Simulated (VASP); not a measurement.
# KVF3 (Pm-3m) in VASP: further runs

The runs below take KVF3 through single point, with PBEsol.

Everything below comes from runs of VASP 6.6.1. Logs are shortened: lines on timing, memory, paths and dates and some standing lists are left out, and cuts for length are marked.

## 1. The cell of the first run

It takes space group Pm-3m (No. 221, cubic). Conventional cell: a = 4.022 Å, b = 4.022 Å, c = 4.022 Å, α = 90.00°, β = 90.00°, γ = 90.00°. K (site symmetry m-3m) has 12 F at 2.84 Å and 8 V at 3.48 Å within 3.7 Å. Within 2.7 Å of V (site symmetry m-3m) lie 6 F at 2.01 Å. Within 2.7 Å of F (site symmetry 4/mmm) lie 2 V at 2.01 Å.

## 2. Single point, PBEsol, collinear spin, ferromagnetic start (13.01 Å³/atom)

The input, INCAR:

```
ALGO = Normal ; EDIFF = 1E-7
ENCUT = 520 ; GGA = PS
ISIF = 2 ; ISMEAR = 0
ISPIN = 2 ; LASPH = True
LCHARG = False ; LMAXMIX = 4
LORBIT = 11 ; LREAL = False
LWAVE = False ; MAGMOM = 0 2.4 0 0 0
NBANDS = 34 ; NELM = 150
PREC = Accurate ; SIGMA = 0.02
```

The input, KPOINTS:

```
k-points
0
Gamma
  10 10 10
```

The input, POSCAR:

```
KVF3
1.0
    4.0222274274      0.0000000000      0.0000000000
    0.0000000000      4.0222274274      0.0000000000
    0.0000000000      0.0000000000      4.0222274274
K V F
1 1 3
Direct
    0.0000000000      0.0000000000      0.0000000000
    0.5000000000      0.5000000000      0.5000000000
    0.5000000000      0.5000000000      0.0000000000
    0.0000000000      0.5000000000      0.5000000000
    0.5000000000      0.0000000000      0.5000000000
```

Potentials or basis: VASP PAW PBE potentials, release 64 (K_sv, V_sv, F).

Command:

```console
cat potpaw_PBE.64/K_sv/POTCAR potpaw_PBE.64/V_sv/POTCAR potpaw_PBE.64/F/POTCAR > POTCAR
mpirun -np 1 vasp_std > vasp.out
```

OUTCAR:

```text
EDIFF = 1E-7
   ENCUT = 520
   GGA = PS
   ISIF = 2
   ISMEAR = 0
   ISPIN = 2
   LASPH = True
   LORBIT = 11
   LREAL = False
   NELM = 150
   PREC = Accurate

 ion  position               nearest neighbor table
   1  0.000  0.000  0.000-   3 2.84   4 2.84   5 2.84   4 2.84   5 2.84   3 2.84   4 2.84   4 2.84
                             3 2.84   5 2.84   5 2.84   3 2.84
   2  0.500  0.500  0.500-   3 2.01   4 2.01   5 2.01   3 2.01   5 2.01   4 2.01
   3  0.500  0.500  0.000-   2 2.01   2 2.01   1 2.84   1 2.84   1 2.84   1 2.84
   4  0.000  0.500  0.500-   2 2.01   2 2.01   1 2.84   1 2.84   1 2.84   1 2.84
   5  0.500  0.000  0.500-   2 2.01   2 2.01   1 2.84   1 2.84   1 2.84   1 2.84

  LATTYP: Found a simple cubic cell.
 ALAT       =     4.0222274274

  Lattice vectors:

 A1 = (   4.0222274274,   0.0000000000,   0.0000000000)
 A2 = (   0.0000000000,   4.0222274274,   0.0000000000)
 A3 = (   0.0000000000,   0.0000000000,   4.0222274274)

Analysis of symmetry for initial positions (statically):
=====================================================================
 Subroutine PRICEL returns:
 Original cell was already a primitive cell.

 Routine SETGRP: Setting up the symmetry group for a
 simple cubic supercell.

 Subroutine GETGRP returns: Found 48 space group operations
 (whereof 48 operations were pure point group operations)
 out of a pool of 48 trial point group operations.

The static configuration has the point symmetry O_h .

Analysis of symmetry for dynamics (positions and initial velocities):
=====================================================================
 Subroutine PRICEL returns:
 Original cell was already a primitive cell.

 Routine SETGRP: Setting up the symmetry group for a
 simple cubic supercell.

 Subroutine GETGRP returns: Found 48 space group operations
 (whereof 48 operations were pure point group operations)
 out of a pool of 48 trial point group operations.

The dynamic configuration has the point symmetry O_h .

Analysis of structural, dynamic, and magnetic symmetry:
=====================================================================
 Subroutine PRICEL returns:
 Original cell was already a primitive cell.

 Routine SETGRP: Setting up the symmetry group for a
 simple cubic supercell.

 Subroutine GETGRP returns: Found 48 space group operations
 (whereof 48 operations were pure point group operations)
 out of a pool of 48 trial point group operations.

The overall configuration has the point symmetry O_h .

 Subroutine INISYM returns: Found 48 space group operations
 (whereof 48 operations are pure point group operations),
 and found     1 'primitive' translations

----------------------------------------------------------------------------------------

                                     Primitive cell

  volume of cell :      65.0729

  direct lattice vectors                    reciprocal lattice vectors
     4.022227427  0.000000000  0.000000000     0.248618463  0.000000000  0.000000000
     0.000000000  4.022227427  0.000000000     0.000000000  0.248618463  0.000000000
     0.000000000  0.000000000  4.022227427     0.000000000  0.000000000  0.248618463

  length of vectors
     4.022227427  4.022227427  4.022227427     0.248618463  0.248618463  0.248618463

  position of ions in fractional coordinates (direct lattice)
     0.000000000  0.000000000  0.000000000
     0.500000000  0.500000000  0.500000000
     0.500000000  0.500000000  0.000000000
     0.000000000  0.500000000  0.500000000
     0.500000000  0.000000000  0.500000000

  ion indices of the primitive-cell ions
   primitive index   ion index
                 1           1
                 2           2
                 3           3
                 4           4
                 5           5

----------------------------------------------------------------------------------------

 KPOINTS: k-points

Automatic generation of k-mesh.
 Grid dimensions read from file:
[... 23 lines left out ...]
  0.100000  0.000000  0.000000      6.000000
  0.200000  0.000000  0.000000      6.000000
  0.300000  0.000000  0.000000      6.000000
  0.400000  0.000000  0.000000      6.000000
  0.500000  0.000000  0.000000      3.000000
[... 16 lines left out ...]
  0.200000  0.100000  0.100000     24.000000
  0.300000  0.100000  0.100000     24.000000
 [... further k-points ...]
   k-points           NKPTS =     56   k-points in BZ     NKDIM =     56   number of bands    NBANDS=     34
   number of dos      NEDOS =    301   number of ions     NIONS =      5
   total plane-waves  NPLWV =  27000
   dimension x,y,z NGX =    30 NGY =   30 NGZ =   30
   dimension x,y,z NGXF=    60 NGYF=   60 NGZF=   60
   ions per type =               1   1   3
   NGX,Y,Z   is equivalent  to a cutoff of  12.40, 12.40, 12.40 a.u.
   NGXF,Y,Z  is equivalent  to a cutoff of  24.80, 24.80, 24.80 a.u.
 SYSTEM =  unknown system
   PREC   = accura    normal or accurate (medium, high low for compatibility)
   ISTART =      0    job   : 0-new  1-cont  2-samecut
   ICHARG =      2    charge: 1-file 2-atom 10-const
   ISPIN  =      2    spin polarized calculation?
   LNONCOLLINEAR =      F non collinear calculations
   LSORBIT =      F    spin-orbit coupling
   LASPH  =      T    aspherical Exc in radial PAW
   ENCUT  =  520.0 eV  38.22 Ry    6.18 a.u.   7.48  7.48  7.48*2*pi/ulx,y,z
   NELM   =    150;   NELMIN=  2; NELMDL= -5     # of ELM steps
   EDIFF  = 0.1E-06   stopping-criterion for ELM
   LREAL  =      F    real-space projection
   EDIFFG = 0.1E-05   stopping-criterion for IOM
   NSW    =      0    number of steps for IOM
   IBRION =     -1    ionic relax: 0-MD 1-quasi-New 2-CG
   NFREE  =      0    steps in history (QN), initial steepest desc. (CG)
   ISIF   =      2    stress and relaxation
   ISYM   =      2    0-nonsym 1-usesym 2-fastsym
   POTIM  = 0.5000    time-step for ionic-motion
   TEBEG  =    0.0;   TEEND  =   0.0 temperature during run
   PSTRESS=    0.0 pullay stress
   NELECT =      43.0000    total number of electrons
   NUPDOWN=      -1.0000    fix difference up-down
   EMIN   =  10.00;   EMAX   =-10.00  energy-range for DOS
   EFERMI =   0.00;   METHOD = LEGACY
   ISMEAR =     0;   SIGMA  =   0.02  broadening in eV -4-tet -1-fermi 0-gaus
   EFERMI_NEDOS =   21; number of points for ismear=-14 and -15
   IALGO  =     38    algorithm
   IMIX   =      4    mixing-type and parameters
     AMIX     =   0.40;   BMIX     =  1.00
     AMIX_MAG =   1.60;   BMIX_MAG =  1.00
  volume/ion in A,a.u.               =      13.01        87.83
  Fermi-wavevector in a.u.,A,eV,Ry     =   1.425928  2.694614 27.664339  2.033272
  Thomas-Fermi vector in A             =   2.546260
   LORBIT       =     11    0 simple, 1 ext, 2 COOP (PROOUT), +10 PAW based schemes
   GGA     = PS    functional components
   LHFCALC =     F    Hartree Fock is set to
   AEXX    =    0.0000 exact exchange contribution
   IVDW    =     0    specifies the selected vdW correction
   LEPSILON=     F    determine dielectric tensor
   LRPA    =     F    only Hartree local field effects (RPA)
 spin polarized calculation
 Gauss-broadening in eV      SIGMA  =   0.02
  energy-cutoff  :      520.00
  volume of cell :       65.07
 maximum number of plane-waves:      1775
 NGX is ok and might be reduce to    30
   NGX = 15   NGY = 15   NGZ = 15

 number of electron      42.9999952 magnetization       2.9999992

 Free energy of the ion-electron system (eV)
  ---------------------------------------------------
  ext. energy  EPLUGINS =         0.00000000
  ---------------------------------------------------
  free energy    TOTEN  =       -29.51186105 eV

  energy without entropy =      -29.51186105  energy(sigma->0) =      -29.51186105

 E-fermi :   5.9188     XC(G=0): -10.3743

 val. band max:        5.6782835913   @ k =   0.5000   0.5000   0.5000
 cond. band min:       6.2677472526   @ k =   0.0000   0.0000   0.0000
 fundamental gap:      0.5894636613
 Fermi energy:         5.9188339503

 spin component 1

 k-point     1 :       0.0000    0.0000    0.0000
  band No.  band energies     occupation
      1     -59.5264      1.00000
      2     -33.6091      1.00000
      3     -33.6089      1.00000
      4     -33.6089      1.00000
      5     -26.3680      1.00000
      6     -20.9820      1.00000
[... 853 lines left out ...]
     32      13.7954      0.00000
     33      15.6269      0.00000

 [... further k-points ...]

 spin component 2

 k-point     1 :       0.0000    0.0000    0.0000
  band No.  band energies     occupation
      1     -56.9552      1.00000
      2     -31.0745      1.00000
      3     -31.0745      1.00000
      4     -31.0745      1.00000
      5     -26.3626      1.00000
      6     -20.8860      1.00000
[... 853 lines left out ...]
     32      14.3355      0.00000
     33      16.2564      0.00000

 [... further k-points ...]

 [bands above 33 left out]

------------------------ aborting loop because EDIFF is reached ----------------------------------------

  FORCE on cell =-STRESS in cart. coord.  units (eV):
  Direction    XX          YY          ZZ          XY          YZ          ZX
  --------------------------------------------------------------------------------------
  -------------------------------------------------------------------------------------
  Total        2.3804758      2.3804758      2.3804758      0.0000000      0.0000000     -0.0000000
  in kB       58.6103725     58.6103725     58.6103725      0.0000000      0.0000000     -0.0000000
  external PRESSURE =      58.6103725 kB  Pullay stress =       0.0000000 kB

 VOLUME and BASIS-vectors are now :
 -----------------------------------------------------------------------------
  energy-cutoff  :      520.00
  volume of cell :       65.07
      direct lattice vectors                 reciprocal lattice vectors
     4.022227427  0.000000000  0.000000000     0.248618463  0.000000000  0.000000000
     0.000000000  4.022227427  0.000000000     0.000000000  0.248618463  0.000000000
     0.000000000  0.000000000  4.022227427     0.000000000  0.000000000  0.248618463

 POSITION                                       TOTAL-FORCE (eV/Angst)
 -----------------------------------------------------------------------------------
      0.00000      0.00000      0.00000         0.000000      0.000000      0.000000
      2.01111      2.01111      2.01111         0.000000      0.000000      0.000000
      2.01111      2.01111      0.00000         0.000000      0.000000      0.000000
      0.00000      2.01111      2.01111         0.000000      0.000000      0.000000
      2.01111      0.00000      2.01111         0.000000      0.000000      0.000000
 -----------------------------------------------------------------------------------
    total drift:                                0.000000      0.000000     -0.000000

  FREE ENERGIE OF THE ION-ELECTRON SYSTEM (eV)
  ---------------------------------------------------
  free  energy   TOTEN  =       -29.5118610489 eV

  energy  without entropy=      -29.5118610489  energy(sigma->0) =      -29.51186105

 total charge

# of ion       s       p       d       tot
------------------------------------------
    1        1.953   5.574   0.030   7.557
    2        2.153   6.154   3.222  11.529
    3        1.728   4.383   0.000   6.111
    4        1.728   4.383   0.000   6.111
    5        1.728   4.383   0.000   6.111
--------------------------------------------------
tot          9.291  24.878   3.252  37.421

 magnetization (x)

# of ion       s       p       d       tot
------------------------------------------
    1       -0.000   0.001   0.005   0.005
    2        0.012   0.013   2.617   2.643
    3       -0.001   0.027   0.000   0.026
    4       -0.001   0.027   0.000   0.026
    5       -0.001   0.027   0.000   0.026
--------------------------------------------------
tot          0.009   0.094   2.622   2.725
```

Wall time 1.9 min (1 thread of Intel Xeon 6975P-C (Granite Rapids), shared host); peak memory 0.31 GiB.

Results:

* Free energy: -29.5119 eV
* Pressure: 5.9 GPa
* Band gap on the k mesh: 0.59 eV (least direct gap 1.05 eV)
* Net moment: 3.00 μB per cell
* Site moments: K +0.01; V +2.64; F +0.03 μB
* Valence electrons inside the program's atomic spheres: K 7.56; V 11.53; F 6.11

Levels at points of the mesh, in eV from the valence-band top:
Spin up:
```
           k point  band 19  band 20  band 21  band 22  band 23  band 24  band 25  band 26  band 27  band 28
(0.00, 0.00, 0.00)    -7.12    -7.12    -1.43    -1.43    -1.43     0.59     0.60     0.60     3.45     3.45
(0.50, 0.00, 0.00)    -7.29    -7.29    -1.35    -0.57    -0.57     0.64     1.56     3.22     4.38     4.49
(0.50, 0.50, 0.00)    -7.64    -6.80    -0.57    -0.57    -0.02     1.03     3.01     4.44     4.97     5.87
(0.50, 0.50, 0.50)    -6.78    -6.78     0.00     0.00     0.00     3.01     3.02     3.79     3.79     3.79
```
Spin down:
```csv
k point,band 18,band 19,band 20,band 21,band 22,band 23
"(0.00, 0.00, 0.00)",-7.05,-7.05,-7.05,0.95,1.26,1.26
"(0.50, 0.00, 0.00)",-7.53,-7.22,-7.22,1.45,2.15,2.18
"(0.50, 0.50, 0.00)",-7.52,-7.52,-6.70,2.13,2.13,2.46
"(0.50, 0.50, 0.50)",-6.68,-6.68,-6.68,2.81,2.81,2.81
```

Caveat: the cell stands under pressure; the PAW data sets were made with another functional, which shifts forces and pressure a little.

## 3. Single point, PBEsol, collinear spin, ferromagnetic start (13.43 Å³/atom)

This run uses another cell than the first one, of 13.43 Å³/atom.

The input, INCAR:

```
SYSTEM = KVF3
PREC = Accurate ; ENCUT = 520
EDIFF = 1E-7 ; ISMEAR = 0
SIGMA = 0.02 ; LREAL = .FALSE.
LASPH = .TRUE. ; NELM = 150
ALGO = Normal ; ISIF = 2
LWAVE = .FALSE. ; LCHARG = .FALSE.
ISPIN = 2 ; MAGMOM = 0 2.4 0 0 0
LORBIT = 11 ; LMAXMIX = 4
GGA = PS ; NBANDS = 34
```

The input, KPOINTS:

```
Automatic mesh
0
G
  10 10 10
  0 0 0
```

Changes to POSCAR since step 2:

```diff
@@ -2,5 +2,5 @@
 1.0
-    4.0222274274      0.0000000000      0.0000000000
-    0.0000000000      4.0222274274      0.0000000000
-    0.0000000000      0.0000000000      4.0222274274
+    4.0645697751      0.0000000000      0.0000000000
+    0.0000000000      4.0645697751      0.0000000000
+    0.0000000000      0.0000000000      4.0645697751
 K V F
```

Potentials or basis: VASP PAW PBE potentials, release 64 (K_sv, V_sv, F).

Command:

```console
cat potpaw_PBE.64/K_sv/POTCAR potpaw_PBE.64/V_sv/POTCAR potpaw_PBE.64/F/POTCAR > POTCAR
mpirun -np 1 vasp_std > vasp.out
```

Run time: 2 min. Hardware: 1 thread of Intel Xeon 6975P-C (Granite Rapids), shared host; peak memory 0.31 GiB.

It converged, with:

```
Free energy                                           : -29.5716 eV
Pressure                                              : 2.8 GPa
Band gap on the k mesh                                : 0.58 eV (least direct gap 1.02 eV)
Net moment                                            : 3.00 μB per cell
Site moments                                          : K +0.00; V +2.65; F +0.02 μB
Valence electrons inside the program's atomic spheres : K 7.55; V 11.48; F 6.10
```

Levels at points of the mesh, in eV from the valence-band top:
Spin up:
| k point | band 21 | band 22 | band 23 | band 24 | band 25 | band 26 |
| --- | --- | --- | --- | --- | --- | --- |
| (0.00, 0.00, 0.00) | -1.34 | -1.34 | -1.34 | 0.58 | 0.59 | 0.59 |
| (0.50, 0.00, 0.00) | -1.27 | -0.54 | -0.54 | 0.63 | 1.49 | 3.24 |
| (0.50, 0.50, 0.00) | -0.54 | -0.54 | -0.02 | 1.00 | 2.90 | 4.48 |
| (0.50, 0.50, 0.50) | 0.00 | 0.00 | 0.00 | 2.90 | 2.90 | 3.88 |
Spin down:
```csv
k point,band 16,band 17,band 18,band 19,band 20,band 21,band 22,band 23,band 24,band 25
"(0.00, 0.00, 0.00)",-7.06,-7.06,-6.84,-6.84,-6.84,0.95,1.37,1.37,1.37,2.05
"(0.50, 0.00, 0.00)",-7.41,-7.41,-7.28,-7.00,-7.00,1.55,2.14,2.23,2.23,2.80
"(0.50, 0.50, 0.00)",-7.56,-7.56,-7.29,-7.29,-6.49,2.18,2.18,2.43,2.73,4.25
"(0.50, 0.50, 0.50)",-8.24,-8.24,-6.47,-6.47,-6.47,2.82,2.82,2.82,4.17,4.17
```

Caveat: the PAW data sets were made with another functional, which shifts forces and pressure a little.
